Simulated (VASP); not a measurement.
# Be3N2 (P-3m1) in VASP: notebook

Be3N2 is run at these levels: PBEsol; tasks: single point.

Everything below comes from runs of VASP 6.6.1. Logs are shortened: lines on timing, memory, paths and dates and some standing lists are left out, and cuts for length are marked.

### Step 1. The cell of the first run

The structure is trigonal, space group P-3m1 (No. 164). Conventional cell: a = 2.818 Å, b = 2.818 Å, c = 4.200 Å, α = 90.00°, β = 90.00°, γ = 120.00°. Within 2.6 Å of Be (site symmetry -3m) lie 6 N at 1.94 Å and 6 Be at 2.19 Å. Within 2.2 Å of Be (site symmetry 3m) lie 4 N at 1.67 to 1.68 Å and 6 Be at 2.06 to 2.19 Å. N (site symmetry 3m) has 7 Be at 1.67 to 1.94 Å within 2.2 Å.

### Step 2. Single point, PBEsol (strain -0.1000 x Voigt [0, 0, 1, 0, 0, 0])

INCAR

```
SYSTEM = Be3N2
PREC     = Accurate       ! precision mode
ENCUT    = 520            ! plane-wave cutoff, eV
EDIFF    = 1E-6           ! SCF threshold, eV
ISMEAR   = 0              ! smearing method
SIGMA    = 0.05           ! smearing width, eV
LREAL    = .FALSE.        ! projectors in reciprocal space
LASPH    = .TRUE.         ! aspherical terms in the spheres
NELM     = 80             ! most SCF steps
ALGO     = Normal         ! electronic algorithm
ISIF     = 2              ! what is computed and relaxed
LWAVE    = .FALSE.        ! write WAVECAR
LCHARG   = .FALSE.        ! write CHGCAR
GGA      = PS             ! functional
NBANDS   = 16             ! bands
```

KPOINTS

```
Automatic mesh
0
G
  9 9 6
  0 0 0
```

POSCAR

```
Be3N2
1.0
    2.8177777140      0.0000000000      0.0000000000
   -1.4088888570      2.4402670826      0.0000000000
    0.0000000000      0.0000000000      4.2003198000
Be N
3 2
Direct
    0.0000000000      0.0000000000      0.0000000000
    0.6666666667      0.3333333333      0.6496330000
    0.3333333333      0.6666666667      0.3503670000
    0.3333333333      0.6666666667      0.7470580000
    0.6666666667      0.3333333333      0.2529420000
```

Potentials or basis: VASP PAW PBE potentials, release 64 (Be, N).

On the command line:

```
$ cat potpaw_PBE.64/Be/POTCAR potpaw_PBE.64/N/POTCAR > POTCAR
$ mpirun -np 1 vasp_std > vasp.out
```

OUTCAR:

```text
SYSTEM = Be3N2
   PREC = Accurate
   ENCUT = 520
   EDIFF = 1E-6
   ISMEAR = 0
   LREAL = .FALSE.
   LASPH = .TRUE.
   NELM = 80
   ISIF = 2
   GGA = PS

 ion  position               nearest neighbor table
   1  0.000  0.000  0.000-   4 1.94   5 1.94   5 1.94   4 1.94   5 1.94   4 1.94   2 2.19   3 2.19
                             3 2.19   2 2.19   2 2.19   3 2.19
   2  0.667  0.333  0.650-   5 1.67   4 1.68   4 1.68   4 1.68   3 2.06   3 2.06   3 2.06   1 2.19
                             1 2.19   1 2.19
   3  0.333  0.667  0.350-   4 1.67   5 1.68   5 1.68   5 1.68   2 2.06   2 2.06   2 2.06   1 2.19
                             1 2.19   1 2.19
   4  0.333  0.667  0.747-   3 1.67   2 1.68   2 1.68   2 1.68   1 1.94   1 1.94   1 1.94
   5  0.667  0.333  0.253-   2 1.67   3 1.68   3 1.68   3 1.68   1 1.94   1 1.94   1 1.94

  LATTYP: Found a hexagonal cell.
 ALAT       =     2.8177777140
 C/A-ratio  =     1.4906498050

  Lattice vectors:

 A1 = (   2.8177777140,   0.0000000000,   0.0000000000)
 A2 = (  -1.4088888570,   2.4402670826,   0.0000000000)
 A3 = (   0.0000000000,   0.0000000000,   4.2003198000)

Analysis of symmetry for initial positions (statically):
=====================================================================
 Subroutine PRICEL returns:
 Original cell was already a primitive cell.

 Routine SETGRP: Setting up the symmetry group for a
 hexagonal supercell.

 Subroutine GETGRP returns: Found 12 space group operations
 (whereof 12 operations were pure point group operations)
 out of a pool of 24 trial point group operations.

The static configuration has the point symmetry D_3d.

Analysis of symmetry for dynamics (positions and initial velocities):
=====================================================================
 Subroutine PRICEL returns:
 Original cell was already a primitive cell.

 Routine SETGRP: Setting up the symmetry group for a
 hexagonal supercell.

 Subroutine GETGRP returns: Found 12 space group operations
 (whereof 12 operations were pure point group operations)
 out of a pool of 24 trial point group operations.

The dynamic configuration has the point symmetry D_3d.

 Subroutine INISYM returns: Found 12 space group operations
 (whereof 12 operations are pure point group operations),
 and found     1 'primitive' translations

----------------------------------------------------------------------------------------

                                     Primitive cell

  volume of cell :      28.8819

  direct lattice vectors                    reciprocal lattice vectors
     2.817777714  0.000000000  0.000000000     0.354889598  0.204895605  0.000000000
    -1.408888857  2.440267083  0.000000000     0.000000000  0.409791210  0.000000000
     0.000000000  0.000000000  4.200319800     0.000000000  0.000000000  0.238077110

  length of vectors
     2.817777714  2.817777714  4.200319800     0.409791210  0.409791210  0.238077110

  position of ions in fractional coordinates (direct lattice)
     0.000000000  0.000000000  0.000000000
     0.666666667  0.333333333  0.649633000
     0.333333333  0.666666667  0.350367000
     0.333333333  0.666666667  0.747058000
     0.666666667  0.333333333  0.252942000

  ion indices of the primitive-cell ions
   primitive index   ion index
                 1           1
                 2           2
                 3           3
                 4           4
                 5           5

----------------------------------------------------------------------------------------

 KPOINTS: Automatic mesh

Automatic generation of k-mesh.
 Grid dimensions read from file:
 generate k-points for:    9    9    6

 Generating k-lattice:

  Cartesian coordinates                     Fractional coordinates (reciprocal lattice)
     0.039432178  0.022766178  0.000000000     0.111111111  0.000000000  0.000000000
     0.000000000  0.045532357  0.000000000     0.000000000  0.111111111  0.000000000
     0.000000000  0.000000000  0.039679518     0.000000000  0.000000000  0.166666667

  Length of vectors
[... 46 lines left out ...]
 NGX is ok and might be reduce to    24
   NGX = 11   NGY = 11   NGZ = 15

 number of electron      15.9999998 magnetization

 Free energy of the ion-electron system (eV)
  ---------------------------------------------------
  ext. energy  EPLUGINS =         0.00000000
  ---------------------------------------------------
  free energy    TOTEN  =       -33.53466182 eV

  energy without entropy =      -33.53466182  energy(sigma->0) =      -33.53466182

 E-fermi :   8.9768     XC(G=0): -12.3459

 val. band max:        8.7191991911   @ k =   0.0000   0.0000   0.0000
 cond. band min:      13.1100042692   @ k =   0.0000   0.4444   0.3333
 fundamental gap:      4.3908050781
 Fermi energy:         8.9768461447

 k-point     1 :       0.0000    0.0000    0.0000
  band No.  band energies     occupation
      1      -9.8392      2.00000
      2      -6.1987      2.00000
      3      -0.5804      2.00000
      4       5.8164      2.00000
      5       5.8164      2.00000
      6       7.5289      2.00000
[... 8 lines left out ...]
     15      21.9483      0.00000
     16      23.1176      0.00000

 k-point     2 :       0.1111    0.0000    0.0000
  band No.  band energies     occupation
      1      -9.6573      2.00000
      2      -6.0966      2.00000
      3      -0.3907      2.00000
      4       4.8030      2.00000
      5       5.2940      2.00000
      6       6.9337      2.00000
[... 8 lines left out ...]
     15      20.9826      0.00000
     16      22.3616      0.00000

 k-point     3 :       0.2222    0.0000    0.0000
  band No.  band energies     occupation
      1      -9.1264      2.00000
      2      -5.8560      2.00000
      3       0.1547      2.00000
      4       2.9120      2.00000
      5       4.3527      2.00000
      6       5.4360      2.00000
[... 8 lines left out ...]
     15      20.1982      0.00000
     16      22.6379      0.00000
[... 362 lines left out ...]
 k-point    23 :       0.2222    0.1111    0.1667
  band No.  band energies     occupation
      1      -8.4819      2.00000
      2      -6.0488      2.00000
      3       0.9735      2.00000
      4       2.5153      2.00000
      5       2.9564      2.00000
      6       4.8664      2.00000
[... 8 lines left out ...]
     15      21.6384      0.00000
     16      23.1193      0.00000

 k-point    24 :      -0.1111    0.3333    0.1667
  band No.  band energies     occupation
      1      -8.4961      2.00000
      2      -6.0072      2.00000
      3       0.8194      2.00000
      4       2.3350      2.00000
      5       3.2755      2.00000
      6       4.6740      2.00000
[... 8 lines left out ...]
     15      22.4485      0.00000
     16      23.0504      0.00000

 [... further k-points ...]

------------------------ aborting loop because EDIFF is reached ----------------------------------------

  FORCE on cell =-STRESS in cart. coord.  units (eV):
  Direction    XX          YY          ZZ          XY          YZ          ZX
  --------------------------------------------------------------------------------------
  -------------------------------------------------------------------------------------
  Total        1.4467808      1.4467808     10.0619326      0.0000000      0.0000000      0.0000000
  in kB       80.2577308     80.2577308    558.1687755      0.0000000      0.0000000      0.0000000
  external PRESSURE =     239.5614124 kB  Pullay stress =       0.0000000 kB

 VOLUME and BASIS-vectors are now :
 -----------------------------------------------------------------------------
  energy-cutoff  :      520.00
  volume of cell :       28.88
      direct lattice vectors                 reciprocal lattice vectors
     2.817777714  0.000000000  0.000000000     0.354889598  0.204895605  0.000000000
    -1.408888857  2.440267083  0.000000000     0.000000000  0.409791210  0.000000000
     0.000000000  0.000000000  4.200319800     0.000000000  0.000000000  0.238077110

 POSITION                                       TOTAL-FORCE (eV/Angst)
 -----------------------------------------------------------------------------------
      0.00000      0.00000      0.00000        -0.000000      0.000000      0.000000
      1.40889      0.81342      2.72867         0.000000     -0.000000      0.190602
     -0.00000      1.62684      1.47165        -0.000000      0.000000     -0.190602
     -0.00000      1.62684      3.13788         0.000000      0.000000      0.608528
      1.40889      0.81342      1.06244         0.000000     -0.000000     -0.608528
 -----------------------------------------------------------------------------------
    total drift:                                0.000000     -0.000000     -0.000000

  FREE ENERGIE OF THE ION-ELECTRON SYSTEM (eV)
  ---------------------------------------------------
  free  energy   TOTEN  =       -33.5346618233 eV

  energy  without entropy=      -33.5346618233  energy(sigma->0) =      -33.53466182
```

Wall time 38 s (1 thread of Intel Xeon 8259CL, shared host); peak memory 0.15 GiB.

Results:

```yaml
Free_energy: -33.5347 eV
Pressure: 24.0 GPa
Largest_force: 0.609 eV/Å
Band_gap_on_the_k_mesh: 4.39 eV (least direct gap 6.05 eV)
```

Forces on the atoms (eV/Å):
```
Be   0.000  0.000  0.000
Be   0.000  0.000  0.191
Be   0.000  0.000 -0.191
N    0.000  0.000  0.609
N    0.000  0.000 -0.609
```

Stress tensor (GPa, compression positive):
```
 8.03  0.00  0.00
 0.00  8.03  0.00
 0.00  0.00 55.82
```

Caveat: the cell differs from its parent crystal (strain -0.1000 x Voigt [0, 0, 1, 0, 0, 0]); the cell stands under pressure; the PAW data sets were made with another functional, which shifts forces and pressure a little; an odd mesh through Γ misses points on the zone boundary, where band edges can lie.

### Step 3. Single point, PBEsol (strain -0.0750 x Voigt [0, 0, 1, 0, 0, 0])

Changes to INCAR since step 2:

```diff
@@ -8,3 +8,3 @@
 LASPH    = .TRUE.         ! aspherical terms in the spheres
-NELM     = 80             ! most SCF steps
+NELM     = 60             ! most SCF steps
 ALGO     = Normal         ! electronic algorithm
```

KPOINTS is that of step 2.

Changes to POSCAR since step 2:

```diff
@@ -4,3 +4,3 @@
    -1.4088888570      2.4402670826      0.0000000000
-    0.0000000000      0.0000000000      4.2003198000
+    0.0000000000      0.0000000000      4.3169953500
 Be N
```

Potentials or basis: VASP PAW PBE potentials, release 64 (Be, N).

On the command line:

```
$ cat potpaw_PBE.64/Be/POTCAR potpaw_PBE.64/N/POTCAR > POTCAR
$ mpirun -np 1 vasp_std > vasp.out
```

Run time: 42 s. Hardware: 1 thread of Intel Xeon 8259CL, shared host; peak memory 0.16 GiB.

It converged, with:

- Free energy: -33.7675 eV
- Pressure: 15.5 GPa
- Largest force: 0.381 eV/Å
- Band gap on the k mesh: 4.34 eV (least direct gap 6.30 eV)

Forces on the atoms (eV/Å):
```
Be   0.000  0.000  0.000
Be   0.000  0.000 -0.007
Be   0.000  0.000  0.007
N    0.000  0.000  0.381
N    0.000  0.000 -0.381
```

Stress tensor (GPa, compression positive):
```
 4.52  0.00  0.00
 0.00  4.52  0.00
 0.00  0.00 37.38
```

Levels at points of the mesh, in eV from the valence-band top:
```csv
k point,band 6,band 7,band 8,band 9,band 10,band 11
"(0.00, 0.00, 0.00)",-0.98,-0.98,0.00,6.32,6.90,7.36
"(0.00, 0.00, 0.50)",-2.17,-1.28,-1.28,5.67,6.86,6.86
```

Caveat: the cell differs from its parent crystal (strain -0.0750 x Voigt [0, 0, 1, 0, 0, 0]); the cell stands under pressure; the PAW data sets were made with another functional, which shifts forces and pressure a little; an odd mesh through Γ misses points on the zone boundary, where band edges can lie.

### Step 4. Single point, PBEsol (strain -0.0500 x Voigt [0, 0, 1, 0, 0, 0])

INCAR

```
SYSTEM = Be3N2
PREC = Accurate
ENCUT = 520
EDIFF = 1E-6
ISMEAR = 0
SIGMA = 0.05
LREAL = .False.
LASPH = .True.
NELM = 80
ALGO = Normal
ISIF = 2
LWAVE = .False.
LCHARG = .False.
GGA = PS
NBANDS = 16
```

KPOINTS

```
Automatic mesh
0
Gamma
  9 9 6
  0 0 0
```

Changes to POSCAR since step 3:

```diff
@@ -4,3 +4,3 @@
    -1.4088888570      2.4402670826      0.0000000000
-    0.0000000000      0.0000000000      4.3169953500
+    0.0000000000      0.0000000000      4.4336709000
 Be N
```

On the command line:

```
$ cat potpaw_PBE.64/Be/POTCAR potpaw_PBE.64/N/POTCAR > POTCAR
$ mpirun -np 1 vasp_std > vasp.out
```

It took 48 s on 1 thread of Intel Xeon 8259CL, shared host; peak memory 0.16 GiB.

It converged, with:

* Free energy: -33.9151 eV
* Pressure: 8.3 GPa
* Largest force: 0.222 eV/Å
* Band gap on the k mesh: 4.29 eV (least direct gap 6.18 eV)

Forces in eV/Å, atoms in the order of the input:
```
Be   0.000  0.000  0.000
Be   0.000  0.000 -0.094
Be   0.000  0.000  0.094
N    0.000  0.000  0.222
N    0.000  0.000 -0.222
```

Stress tensor (GPa, compression positive):
```
 1.63  0.00  0.00
 0.00  1.63  0.00
 0.00  0.00 21.69
```

Levels at points of the mesh, in eV from the valence-band top:
```tsv
k point	band 4	band 5	band 6	band 7	band 8	band 9	band 10	band 11	band 12	band 13
(0.00, 0.00, 0.00)	-2.15	-2.15	-0.76	-0.76	0.00	6.59	6.79	7.68	7.68	10.98
(0.00, 0.00, 0.50)	-4.03	-1.85	-1.85	-1.03	-1.03	6.00	7.22	7.22	8.96	9.89
```

Caveat: the cell differs from its parent crystal (strain -0.0500 x Voigt [0, 0, 1, 0, 0, 0]); the cell stands under pressure; the PAW data sets were made with another functional, which shifts forces and pressure a little; an odd mesh through Γ misses points on the zone boundary, where band edges can lie.

### Step 5. Single point, PBEsol (strain -0.0250 x Voigt [0, 0, 1, 0, 0, 0])

INCAR

```
ALGO = Normal
EDIFF = 1E-7
ENCUT = 520
GGA = PS
ISIF = 2
ISMEAR = 0
LASPH = T
LCHARG = F
LREAL = F
LWAVE = F
NBANDS = 16
NELM = 100
PREC = Accurate
SIGMA = 0.05
```

KPOINTS

```
k-points
0
Gamma
  9 9 6
```

Changes to POSCAR since step 4:

```diff
@@ -4,3 +4,3 @@
    -1.4088888570      2.4402670826      0.0000000000
-    0.0000000000      0.0000000000      4.4336709000
+    0.0000000000      0.0000000000      4.5503464500
 Be N
```

On the command line:

```
$ cat potpaw_PBE.64/Be/POTCAR potpaw_PBE.64/N/POTCAR > POTCAR
$ mpirun -np 1 vasp_std > vasp.out
```

It took 51 s on 1 thread of Intel Xeon 8259CL, shared host; peak memory 0.16 GiB.

Results (log left out):

- Free energy: -33.9900 eV
- Pressure: 2.3 GPa
- Largest force: 0.113 eV/Å
- Band gap on the k mesh: 4.25 eV (least direct gap 6.04 eV)

Forces in eV/Å, atoms in the order of the input:
```
Be   0.000  0.000  0.000
Be   0.000  0.000 -0.093
Be   0.000  0.000  0.093
N    0.000  0.000  0.113
N    0.000  0.000 -0.113
```

Stress tensor (GPa, compression positive):
```
-0.73  0.00  0.00
 0.00 -0.73  0.00
 0.00  0.00  8.32
```

Levels at points of the mesh, in eV from the valence-band top:
```csv
k point,band 6,band 7,band 8,band 9,band 10,band 11
"(0.00, 0.00, 0.00)",-0.54,-0.54,0.00,6.61,6.86,8.01
"(0.00, 0.00, 0.50)",-1.52,-0.77,-0.77,6.32,7.58,7.58
```

Caveat: the cell differs from its parent crystal (strain -0.0250 x Voigt [0, 0, 1, 0, 0, 0]); the PAW data sets were made with another functional, which shifts forces and pressure a little; an odd mesh through Γ misses points on the zone boundary, where band edges can lie.

### Step 6. Single point, PBEsol (strain +0.0250 x Voigt [0, 0, 1, 0, 0, 0])

INCAR

```
SYSTEM = Be3N2
  PREC = Accurate
  ENCUT = 520
  EDIFF = 1E-7
  ISMEAR = 0
  SIGMA = 0.05
  LREAL = .FALSE.
  LASPH = .TRUE.
  NELM = 80
  ALGO = Normal
  ISIF = 2
  LWAVE = .FALSE.
  LCHARG = .TRUE.
  GGA = PS
  LELF = .TRUE.
  LVHAR = .TRUE.
  NBANDS = 16
```

KPOINTS

```
Automatic mesh
0
G
  9 9 6
  0 0 0
```

Changes to POSCAR since step 5:

```diff
@@ -4,3 +4,3 @@
    -1.4088888570      2.4402670826      0.0000000000
-    0.0000000000      0.0000000000      4.5503464500
+    0.0000000000      0.0000000000      4.7836975500
 Be N
```

Potentials or basis: VASP PAW PBE potentials, release 64 (Be, N).

On the command line:

```
$ cat potpaw_PBE.64/Be/POTCAR potpaw_PBE.64/N/POTCAR > POTCAR
$ mpirun -np 1 vasp_std > vasp.out
```

Run time: 50 s. Hardware: 1 thread of Intel Xeon 8259CL, shared host; peak memory 0.16 GiB.

It converged, with:

```
Free energy            : -33.9627 eV
Pressure               : -7.1 GPa
Largest force          : 0.105 eV/Å
Band gap on the k mesh : 4.10 eV (least direct gap 5.75 eV)
```

Forces on the atoms (eV/Å):
```
Be   0.000  0.000  0.000
Be   0.000  0.000  0.105
Be   0.000  0.000 -0.105
N    0.000  0.000 -0.009
N    0.000  0.000  0.009
```

Stress tensor (GPa, compression positive):
```
 -4.20   0.00   0.00
  0.00  -4.20   0.00
  0.00   0.00 -12.94
```

Levels at points of the mesh, in eV from the valence-band top:
```
           k point  band 6  band 7  band 8  band 9  band 10  band 11
(0.00, 0.00, 0.00)   -0.14   -0.14   -0.08    5.98     7.33     8.59
(0.00, 0.00, 0.50)   -0.95   -0.32   -0.32    6.82     8.22     8.22
```

Caveat: the cell differs from its parent crystal (strain +0.0250 x Voigt [0, 0, 1, 0, 0, 0]); the cell stands under tension; the PAW data sets were made with another functional, which shifts forces and pressure a little; an odd mesh through Γ misses points on the zone boundary, where band edges can lie.

### Step 7. Summary

| cell | gap on the mesh (eV) | pressure (GPa) | largest force (eV/Å) |
| --- | --- | --- | --- |
| a = 2.818, b = 2.818, c = 4.200 Å, angles 90.0, 90.0, 120.0°, 5 atoms | 4.39 | 24.0 | 0.61 |
| a = 2.818, b = 2.818, c = 4.317 Å, angles 90.0, 90.0, 120.0°, 5 atoms | 4.34 | 15.5 | 0.38 |
| a = 2.818, b = 2.818, c = 4.434 Å, angles 90.0, 90.0, 120.0°, 5 atoms | 4.29 | 8.3 | 0.22 |
| a = 2.818, b = 2.818, c = 4.550 Å, angles 90.0, 90.0, 120.0°, 5 atoms | 4.25 | 2.3 | 0.11 |
| a = 2.818, b = 2.818, c = 4.784 Å, angles 90.0, 90.0, 120.0°, 5 atoms | 4.10 | -7.1 | 0.10 |

Alike in all rows: task single point; level PBEsol; potentials or basis VASP PAW PBE potentials, release 64 (Be, N); no spin polarisation; k mesh 9 × 9 × 6; cutoff (eV) 520; smearing gaussian 0.05 eV.

Caveats: the PAW data sets were made with another functional, which shifts forces and pressure a little; an odd mesh through Γ misses points on the zone boundary, where band edges can lie; the cell stands under pressure (at least some runs); the cell stands under tension (at least some runs).

Absolute energies hang on the potentials; compare differences alone.
